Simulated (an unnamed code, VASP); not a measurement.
# BaCuC: VASP beside the unnamed code, part 2 of 2

One calculation is typed for both programs; each brings its own data sets and cutoff. How far apart do they land? The cell is invented: As first built, before any earlier steps moved the atoms (in the runner's words): it takes the BaCuGe structure with some of its atoms replaced by other elements, volume scaled by an estimate. It may not be a known or stable phase. The cell is taken from a series of VASP runs on this material, whose earlier steps may have relaxed, scaled or displaced it; both programs get it as it stands.

VASP 6.6.1 and the unnamed code.

So far. Step 2 (unnamed code: single point, LDA): The run ends at a pressure of -2.06 GPa.

## (7) VASP: band structure, LDA, spin-orbit coupling

Level of this step: LDA, spin-orbit coupling; plane waves and PAW (Ba_sv, Cu, C); invented cell (VASP).

The same cell, functional (in two slightly different forms), mesh and smearing now go to VASP, with its own data sets and cutoff.

INCAR

```
SYSTEM = BaCuC
PREC = Accurate
ENCUT = 520
EDIFF = 1E-06
NELM = 100
ISMEAR = -1
SIGMA = 0.05
LREAL = .FALSE.
ALGO = Normal
GGA = CA
LNONCOLLINEAR = .TRUE.
MAGMOM = 0 0 0 0 0 0 0 0 0
NBANDS = 36
GGA_COMPAT = .FALSE.
LASPH = .TRUE.
LSORBIT = .TRUE.
LMAXMIX = 4
LORBIT = 11
LWAVE = .FALSE.
LCHARG = .FALSE.
```

POSCAR

```
BaCuC
1.0
    3.5817442111      0.0000000728      0.0000000000
   -1.7908724653      3.1018815743      0.0000000000
    0.0000000000      0.0000000000      4.5716183506
Ba Cu C
1 1 1
Direct
    0.0000000000      0.0000000000      0.0000000000
    0.3333333300      0.6666666700      0.5000000000
    0.6666666700      0.3333333300      0.5000000000
```

KPOINTS

```
Automatic mesh
0
Gamma
7 7 5
0 0 0
```

KPOINTS_OPT

```
Line mode
16
Line-mode
Reciprocal
  0.00000000   0.00000000   0.00000000 GAMMA
  0.50000000   0.00000000   0.00000000 M

  0.50000000   0.00000000   0.00000000 M
  0.33333333   0.33333333   0.00000000 K

  0.33333333   0.33333333   0.00000000 K
  0.00000000   0.00000000   0.00000000 GAMMA

  0.00000000   0.00000000   0.00000000 GAMMA
  0.00000000   0.00000000   0.50000000 A

  0.00000000   0.00000000   0.50000000 A
  0.50000000   0.00000000   0.50000000 L

  0.50000000   0.00000000   0.50000000 L
  0.33333333   0.33333333   0.50000000 H

  0.33333333   0.33333333   0.50000000 H
  0.00000000   0.00000000   0.50000000 A

  0.50000000   0.00000000   0.50000000 L
  0.50000000   0.00000000   0.00000000 M

  0.33333333   0.33333333   0.00000000 K
  0.33333333   0.33333333   0.50000000 H
```

The projector-augmented-wave data sets are Ba_sv, Cu and C (LDA family, release 64).

The run is started by

```bash
mpirun -np 1 vasp_ncl
```

Numbers of over 12 decimals in the logs are rounded to 6 here.

The program printed:

```text
[... set-up lines as in an earlier step ...]
 entering main loop
       N       E                     dE             d eps       ncg     rms          rms(c)
DAV:   1     0.235306388459E+03    0.23531E+03   -0.10928E+04  2592   0.168E+03
DAV:   2     0.120258161026E+02   -0.22328E+03   -0.20984E+03  2700   0.385E+02
DAV:   3    -0.175715431606E+02   -0.29597E+02   -0.27291E+02  3580   0.147E+02
DAV:   4    -0.199665988038E+02   -0.23951E+01   -0.23608E+01  4464   0.373E+01
[...]
DAV:  15    -0.154196841921E+02    0.10345E-04   -0.24037E-05  3956   0.112E-01    0.146E-02
DAV:  16    -0.154196811886E+02    0.30035E-05   -0.96574E-06  4256   0.595E-02    0.223E-03
DAV:  17    -0.154196812136E+02   -0.25019E-07   -0.12031E-06  2184   0.158E-02
   1 F= -.15419681E+02 E0= -.15414350E+02  d E =-.106616E-01  mag=    -0.0000     0.0000    -0.0000
 Start KPOINTS_OPT (optional k-point list driver)
k-point batch [1-36\144]
       N       E                     dE             ncg
DAV:   1     0.640940340404E+04   -0.16122E+05     2592
DAV:   2    -0.141249898429E+04   -0.78219E+04     2736
DAV:   3    -0.242861474854E+04   -0.10161E+04     3244
DAV:   4    -0.250581775899E+04   -0.77203E+02     4376
[...]
DAV:   8    -0.250773936668E+04   -0.46791E-04     3776
DAV:   9    -0.250773936769E+04   -0.10104E-05     2496
DAV:  10    -0.250773936781E+04   -0.11889E-06     2000
[...]
k-point batch [109-144\144]
       N       E                     dE             ncg
DAV:   1     0.631879927539E+04   -0.24007E+05     2592
DAV:   2    -0.146288225442E+04   -0.77817E+04     2704
DAV:   3    -0.247723412559E+04   -0.10144E+04     3324
DAV:   4    -0.254854628669E+04   -0.71312E+02     4216
[...]
DAV:   8    -0.255097922635E+04   -0.35994E-04     3692
DAV:   9    -0.255097922743E+04   -0.10814E-05     2480
DAV:  10    -0.255097922757E+04   -0.14006E-06     1964
```

From OUTCAR (step 7):

```text
  Total       -0.1854726     -0.1854727      0.1659949      0.0000000     -0.0000000      0.0000000
  in kB       -5.8506036     -5.8506041      5.2361907      0.0000006     -0.0000000      0.0000000
  external PRESSURE =      -2.1550057 kB  Pullay stress =       0.0000000 kB

  FREE ENERGIE OF THE ION-ELECTRON SYSTEM (eV)
  ---------------------------------------------------
  free  energy   TOTEN  =       -15.4196812136 eV

  energy  without entropy=      -15.4090196535  energy(sigma->0) =      -15.41435043

 magnetization (x)
# of ion       s       p       d       tot
------------------------------------------
    1        0.000  -0.000  -0.000  -0.000
    2        0.000   0.000   0.000   0.000
    3        0.000   0.000   0.000   0.000
--------------------------------------------------
tot          0.000   0.000  -0.000   0.000

 magnetization (y)
# of ion       s       p       d       tot
------------------------------------------
    1        0.000  -0.000  -0.000  -0.000
    2       -0.000   0.000   0.000   0.000
    3        0.000   0.000   0.000   0.000
--------------------------------------------------
tot          0.000   0.000  -0.000   0.000

 magnetization (z)
# of ion       s       p       d       tot
------------------------------------------
    1        0.000   0.000  -0.000  -0.000
    2        0.000   0.000   0.000   0.000
    3       -0.000   0.000   0.000  -0.000
--------------------------------------------------
tot         -0.000   0.000   0.000   0.000

[... 2 parts as in an earlier step ...]

[... 2 further parts left out ...]
[key lines of the parts left out:]
E-fermi :   4.9981
```

The run ends at a pressure of -0.22 GPa.

## (8) Comparison

What differs besides the data sets and the points named for the pairs above, as far as they apply: spin-orbit coupling enters by fully relativistic files in the unnamed code and inside the spheres in VASP; the data sets hold 33 valence electrons in the unnamed code (fully relativistic PAW (standard-fr) files) and 25 in VASP. Total energies have different zeros and are not compared.

Both answers:

| quantity | unnamed code | VASP | difference |
| --- | --- | --- | --- |
| pressure (GPa) | -2.20 | -0.22 | -1.98 |
| pressure without the unnamed code's Pulay correction (GPa) | -2.35 | -0.22 | -2.14 |

Levels from 3 eV below to 2 eV above the Fermi level differ by 33 meV r.m.s. and 139 meV at most; each VASP level is matched to the nearest of the unnamed code, which flatters the figure a little. The unnamed code's pressure holds a Pulay correction of 0.16 GPa; VASP's holds none.

## (9) Further runs

Further runs change the set-up of one program: the unnamed code's method, potentials or start, or VASP's data sets, cutoff or form of LDA. The table gives the unnamed code less VASP for each quantity, since a change that brings one quantity closer may part another.

```csv
run,pressure (GPa),pressure without the unnamed code's Pulay correction (GPa)
as above,-2.0,-2.1
cores kept as stored,-1.9,-2.1
The unnamed code's larger PAW set (cutoff 1050 eV),-2.0,
```

Wall times of the further runs, in the table's order: the unnamed code 37 s and the unnamed code 2.4 min, on 2 threads of Arm Neoverse N1, shared host.

## (10) Summary of results

```json
{
  "difference in pressure (single point, LDA)": "-2.0 GPa",
  "difference in pressure (band structure, LDA, spin-orbit coupling)": "-2.0 GPa"
}
```

In words: The difference in pressure is -2.0 GPa (single point, LDA), beyond the 1 GPa picked in this series as the mark of a large difference. For single point, LDA, no further run moves any of the tabulated differences by more than a quarter of its size. For band structure, LDA, spin-orbit coupling, no further run moves any of the tabulated differences by more than a quarter of its size. 2 further runs of this series are not shown here. How closely two codes agree says nothing of how well the functional describes the real material.

[Lines on the potential files, build, host, timing and source positions are cut from VASP's logs without a mark.]

[Logs are printed without paths, hosts, clocks, repeated set-up lines and the standing remarks that a program may print on its own settings, such as how far it seeks lower states.]

[Hosts, paths, dates, database ids (printed as entryN), source tags and the programs' standing remarks are cut or masked in the printed files.]
